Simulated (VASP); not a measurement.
# BaCuTeF (P4/nmm) in VASP: single point with PBEsol

Aim: the single point of BaCuTeF with PBEsol.

Everything below comes from runs of VASP 6.6.1. Logs are shortened: lines on timing, memory, paths and dates and some standing lists are left out, and cuts for length are marked.

## (1) The cell of the first run

The structure is tetragonal, space group P4/nmm (No. 129). The conventional cell has a = 4.449 Å, b = 4.449 Å, c = 9.527 Å, α = 90.00°, β = 90.00°, γ = 90.00°. Within 3.5 Å of Ba (site symmetry 4mm) lie 4 F at 2.69 Å. Cu (site symmetry -4m2) has 4 Te at 2.69 Å and 4 Cu at 3.15 Å within 3.5 Å. Te (site symmetry 4mm) has 4 Cu at 2.69 Å within 3.5 Å. F (site symmetry -4m2) has 4 Ba at 2.69 Å and 4 F at 3.15 Å within 3.5 Å.

## (2) Single point, PBEsol

Contents of INCAR:

```
  PREC = Accurate
  ENCUT = 600
  EDIFF = 1E-6
  ISMEAR = 0
  SIGMA = 0.01
  LREAL = F
  LASPH = T
  NELM = 120
  ALGO = Normal
  ISIF = 2
  LWAVE = F
  LCHARG = T
  GGA = PS
  LELF = T
  LVHAR = T
  NBANDS = 44
  GGA_COMPAT = F
```

Contents of KPOINTS:

```
regular mesh
0
Gamma
  4 4 2
```

Contents of POSCAR:

```
BaCuTeF
1.0
    4.4488090000      0.0000000000      0.0000000000
    0.0000000000      4.4488090000      0.0000000000
    0.0000000000      0.0000000000      9.5266450000
Ba Cu Te F
2 2 2 2
Direct
    0.0000000000      0.5000000000      0.6588330005
    0.5000000000      0.0000000000      0.3411669995
    0.0000000000      0.0000000000      0.0000000000
    0.5000000000      0.5000000000      0.0000000000
    0.5000000000      0.0000000000      0.8408779995
    0.0000000000      0.5000000000      0.1591220005
    0.5000000000      0.5000000000      0.5000000000
    0.0000000000      0.0000000000      0.5000000000
```

Potentials or basis: VASP PAW PBE potentials, release 64 (Ba_sv, Cu, Te, F).

On the command line:

```sh
$ cat potpaw_PBE.64/Ba_sv/POTCAR potpaw_PBE.64/Cu/POTCAR potpaw_PBE.64/Te/POTCAR potpaw_PBE.64/F/POTCAR > POTCAR
$ mpirun -np 1 vasp_std > vasp.out
```

OUTCAR:

```text
PREC = Accurate
   ENCUT = 600
   EDIFF = 1E-6
   ISMEAR = 0
   LREAL = F
   LASPH = T
   NELM = 120
   ISIF = 2
   GGA = PS

 ion  position               nearest neighbor table
   1  0.000  0.500  0.659-   7 2.69   8 2.69   8 2.69   7 2.69   5 3.59   5 3.59   5 3.59   5 3.59
                             2 4.37   2 4.37   2 4.37   2 4.37
   2  0.500  0.000  0.341-   7 2.69   8 2.69   7 2.69   8 2.69   6 3.59   6 3.59   6 3.59   6 3.59
                             1 4.37   1 4.37   1 4.37   1 4.37
   3  0.000  0.000  0.000-   5 2.69   6 2.69   6 2.69   5 2.69
   4  0.500  0.500  0.000-   5 2.69   6 2.69   5 2.69   6 2.69
   5  0.500  0.000  0.841-   3 2.69   4 2.69   4 2.69   3 2.69   1 3.59   1 3.59   1 3.59   1 3.59

   6  0.000  0.500  0.159-   3 2.69   4 2.69   3 2.69   4 2.69   2 3.59   2 3.59   2 3.59   2 3.59

   7  0.500  0.500  0.500-   1 2.69   2 2.69   2 2.69   1 2.69
   8  0.000  0.000  0.500-   1 2.69   2 2.69   1 2.69   2 2.69

  LATTYP: Found a simple tetragonal cell.
 ALAT       =     4.4488090000
 C/A-ratio  =     2.1413922243

  Lattice vectors:

 A1 = (   4.4488090000,   0.0000000000,   0.0000000000)
 A2 = (   0.0000000000,   4.4488090000,   0.0000000000)
 A3 = (   0.0000000000,   0.0000000000,   9.5266450000)

Analysis of symmetry for initial positions (statically):
=====================================================================
 Subroutine PRICEL returns:
 Original cell was already a primitive cell.

 Routine SETGRP: Setting up the symmetry group for a
 simple tetragonal supercell.

 Subroutine GETGRP returns: Found 16 space group operations
 (whereof  8 operations were pure point group operations)
 out of a pool of 16 trial point group operations.

The static configuration has the point symmetry D_2d.
 The point group associated with its full space group is D_4h.

Analysis of symmetry for dynamics (positions and initial velocities):
=====================================================================
 Subroutine PRICEL returns:
 Original cell was already a primitive cell.

 Routine SETGRP: Setting up the symmetry group for a
 simple tetragonal supercell.

 Subroutine GETGRP returns: Found 16 space group operations
 (whereof  8 operations were pure point group operations)
 out of a pool of 16 trial point group operations.

The dynamic configuration has the point symmetry D_2d.
 The point group associated with its full space group is D_4h.

 Subroutine INISYM returns: Found 16 space group operations
 (whereof  8 operations are pure point group operations),
 and found     1 'primitive' translations

----------------------------------------------------------------------------------------

                                     Primitive cell

  volume of cell :     188.5504

  direct lattice vectors                    reciprocal lattice vectors
     4.448809000  0.000000000  0.000000000     0.224779261  0.000000000  0.000000000
     0.000000000  4.448809000  0.000000000     0.000000000  0.224779261  0.000000000
     0.000000000  0.000000000  9.526645000     0.000000000  0.000000000  0.104968748

  length of vectors
     4.448809000  4.448809000  9.526645000     0.224779261  0.224779261  0.104968748

  position of ions in fractional coordinates (direct lattice)
     0.000000000  0.500000000  0.658833001
     0.500000000  0.000000000  0.341166999
     0.000000000  0.000000000  0.000000000
     0.500000000  0.500000000  0.000000000
     0.500000000  0.000000000  0.840878000
     0.000000000  0.500000000  0.159122000
     0.500000000  0.500000000  0.500000000
     0.000000000  0.000000000  0.500000000

  ion indices of the primitive-cell ions
   primitive index   ion index
                 1           1
                 2           2
                 3           3
                 4           4
                 5           5
                 6           6
                 7           7
                 8           8

----------------------------------------------------------------------------------------

 KPOINTS: regular mesh

Automatic generation of k-mesh.
 Grid dimensions read from file:
 generate k-points for:    4    4    2

 Generating k-lattice:

  Cartesian coordinates                     Fractional coordinates (reciprocal lattice)
     0.056194815  0.000000000  0.000000000     0.250000000  0.000000000  0.000000000
     0.000000000  0.056194815  0.000000000     0.000000000  0.250000000  0.000000000
     0.000000000  0.000000000  0.052484374     0.000000000  0.000000000  0.500000000

  Length of vectors
     0.056194815  0.056194815  0.052484374

  Shift w.r.t. Gamma in fractional coordinates (k-lattice)
     0.000000000  0.000000000  0.000000000

 Subroutine IBZKPT returns following result:
 ===========================================

 Found     12 irreducible k-points:

 Following reciprocal coordinates:
            Coordinates               Weight
  0.000000  0.000000  0.000000      1.000000
  0.250000  0.000000  0.000000      4.000000
  0.500000  0.000000  0.000000      2.000000
  0.250000  0.250000  0.000000      4.000000
  0.500000  0.250000  0.000000      4.000000
  0.500000  0.500000  0.000000      1.000000
  0.000000  0.000000  0.500000      1.000000
  0.250000  0.000000  0.500000      4.000000
  0.500000  0.000000  0.500000      2.000000
  0.250000  0.250000  0.500000      4.000000
  0.500000  0.250000  0.500000      4.000000
  0.500000  0.500000  0.500000      1.000000
   k-points           NKPTS =     12   k-points in BZ     NKDIM =     12   number of bands    NBANDS=     44
   number of dos      NEDOS =    301   number of ions     NIONS =      8
   total plane-waves  NPLWV = 103680
   dimension x,y,z NGX =    36 NGY =   36 NGZ =   80
   dimension x,y,z NGXF=    72 NGYF=   72 NGZF=  160
   ions per type =               2   2   2   2
   NGX,Y,Z   is equivalent  to a cutoff of  13.45, 13.45, 13.96 a.u.
   NGXF,Y,Z  is equivalent  to a cutoff of  26.91, 26.91, 27.92 a.u.
 SYSTEM =  unknown system
   PREC   = accura    normal or accurate (medium, high low for compatibility)
   ISTART =      0    job   : 0-new  1-cont  2-samecut
   ICHARG =      2    charge: 1-file 2-atom 10-const
   ISPIN  =      1    spin polarized calculation?
   LNONCOLLINEAR =      F non collinear calculations
   LSORBIT =      F    spin-orbit coupling
   LASPH  =      T    aspherical Exc in radial PAW
   ENCUT  =  600.0 eV  44.10 Ry    6.64 a.u.   8.89  8.89 19.03*2*pi/ulx,y,z
   NELM   =    120;   NELMIN=  2; NELMDL= -5     # of ELM steps
   EDIFF  = 0.1E-05   stopping-criterion for ELM
   LREAL  =      F    real-space projection
   EDIFFG = 0.1E-04   stopping-criterion for IOM
   NSW    =      0    number of steps for IOM
   IBRION =     -1    ionic relax: 0-MD 1-quasi-New 2-CG
   NFREE  =      0    steps in history (QN), initial steepest desc. (CG)
   ISIF   =      2    stress and relaxation
   ISYM   =      2    0-nonsym 1-usesym 2-fastsym
   POTIM  = 0.5000    time-step for ionic-motion
   TEBEG  =    0.0;   TEEND  =   0.0 temperature during run
   PSTRESS=    0.0 pullay stress
   NELECT =      68.0000    total number of electrons
   NUPDOWN=      -1.0000    fix difference up-down
   EMIN   =  10.00;   EMAX   =-10.00  energy-range for DOS
   EFERMI =   0.00;   METHOD = LEGACY
   ISMEAR =     0;   SIGMA  =   0.01  broadening in eV -4-tet -1-fermi 0-gaus
   EFERMI_NEDOS =   21; number of points for ismear=-14 and -15
   IALGO  =     38    algorithm
   IMIX   =      4    mixing-type and parameters
     AMIX     =   0.40;   BMIX     =  1.00
     AMIX_MAG =   1.60;   BMIX_MAG =  1.00
  volume/ion in A,a.u.               =      23.57       159.05
  Fermi-wavevector in a.u.,A,eV,Ry     =   1.165293  2.202085 18.475471  1.357909
  Thomas-Fermi vector in A             =   2.301821
   LORBIT       =      0    0 simple, 1 ext, 2 COOP (PROOUT), +10 PAW based schemes
   GGA     = PS    functional components
   LHFCALC =     F    Hartree Fock is set to
   AEXX    =    0.0000 exact exchange contribution
   IVDW    =     0    specifies the selected vdW correction
   LEPSILON=     F    determine dielectric tensor
   LRPA    =     F    only Hartree local field effects (RPA)
 non-spin polarized calculation
 Gauss-broadening in eV      SIGMA  =   0.01
  energy-cutoff  :      600.00
  volume of cell :      188.55
 maximum number of plane-waves:      6336
 NGX is ok and might be reduce to    36
   NGX = 17   NGY = 17   NGZ = 39

 number of electron      68.0000001 magnetization

 Free energy of the ion-electron system (eV)
  ---------------------------------------------------
  ext. energy  EPLUGINS =         0.00000000
  ---------------------------------------------------
  free energy    TOTEN  =       -39.06688824 eV

  energy without entropy =      -39.06688824  energy(sigma->0) =      -39.06688824

 E-fermi :   4.5506     XC(G=0):  -9.6949

 val. band max:        4.4469886941   @ k =   0.0000   0.0000   0.0000
 cond. band min:       5.3751182190   @ k =   0.0000   0.0000   0.0000
 fundamental gap:      0.9281295249
 Fermi energy:         4.5506222927

 k-point     1 :       0.0000    0.0000    0.0000
  band No.  band energies     occupation
      1     -23.4423      2.00000
      2     -23.3083      2.00000
      3     -19.1531      2.00000
      4     -19.0881      2.00000
      5      -8.6294      2.00000
      6      -8.6294      2.00000
[... 36 lines left out ...]
     43       9.1103      0.00000
     44       9.3396      0.00000

 k-point     2 :       0.2500    0.0000    0.0000
  band No.  band energies     occupation
      1     -23.4034      2.00000
      2     -23.3077      2.00000
      3     -19.1728      2.00000
      4     -19.1286      2.00000
      5      -8.8107      2.00000
      6      -8.7375      2.00000
[... 462 lines left out ...]
 k-point    12 :       0.5000    0.5000    0.5000
  band No.  band energies     occupation
      1     -23.2953      2.00000
      2     -23.2953      2.00000
      3     -19.2407      2.00000
      4     -19.2407      2.00000
      5      -8.7298      2.00000
      6      -8.7298      2.00000
[... 36 lines left out ...]
     43      10.5515      0.00000
     44      10.6989      0.00000

------------------------ aborting loop because EDIFF is reached ----------------------------------------

  FORCE on cell =-STRESS in cart. coord.  units (eV):
  Direction    XX          YY          ZZ          XY          YZ          ZX
  --------------------------------------------------------------------------------------
  -------------------------------------------------------------------------------------
  Total       -3.3683762     -3.3683762     -3.2063915      0.0000000      0.0000000      0.0000000
  in kB      -28.6222432    -28.6222432    -27.2458038      0.0000000      0.0000000      0.0000000
  external PRESSURE =     -28.1634301 kB  Pullay stress =       0.0000000 kB

 VOLUME and BASIS-vectors are now :
 -----------------------------------------------------------------------------
  energy-cutoff  :      600.00
  volume of cell :      188.55
      direct lattice vectors                 reciprocal lattice vectors
     4.448809000  0.000000000  0.000000000     0.224779261  0.000000000  0.000000000
     0.000000000  4.448809000  0.000000000     0.000000000  0.224779261  0.000000000
     0.000000000  0.000000000  9.526645000     0.000000000  0.000000000  0.104968748

 POSITION                                       TOTAL-FORCE (eV/Angst)
 -----------------------------------------------------------------------------------
      0.00000      2.22440      6.27647        -0.000000      0.000000     -0.105562
      2.22440      0.00000      3.25018        -0.000000     -0.000000      0.105562
      0.00000      0.00000      0.00000        -0.000000     -0.000000     -0.000000
      2.22440      2.22440      0.00000        -0.000000      0.000000     -0.000000
      2.22440      0.00000      8.01075        -0.000000     -0.000000      0.161721
      0.00000      2.22440      1.51590         0.000000     -0.000000     -0.161721
      2.22440      2.22440      4.76332        -0.000000      0.000000     -0.000000
      0.00000      0.00000      4.76332        -0.000000     -0.000000     -0.000000
 -----------------------------------------------------------------------------------
    total drift:                                0.000000      0.000000      0.000000

  FREE ENERGIE OF THE ION-ELECTRON SYSTEM (eV)
  ---------------------------------------------------
  free  energy   TOTEN  =       -39.0668882392 eV

  energy  without entropy=      -39.0668882392  energy(sigma->0) =      -39.06688824
```

It took 90 s on 1 thread of Intel Xeon Platinum 8488C (Sapphire Rapids), shared host; peak memory 0.38 GiB.

What came out:

```yaml
Free_energy: -39.0669 eV
Pressure: -2.8 GPa
Largest_force: 0.162 eV/Å
Band_gap_on_the_k_mesh: 0.93 eV, direct
```

Forces on the atoms (eV/Å):
```
Ba   0.000  0.000 -0.106
Ba   0.000  0.000  0.106
Cu   0.000  0.000  0.000
Cu   0.000  0.000  0.000
Te   0.000  0.000  0.162
Te   0.000  0.000 -0.162
F    0.000  0.000  0.000
F    0.000  0.000  0.000
```

Caveat: the PAW data sets were made with another functional, which shifts forces and pressure a little; spin-orbit coupling is left out, which moves the levels of the heavy elements. A k mesh can miss the band edges.
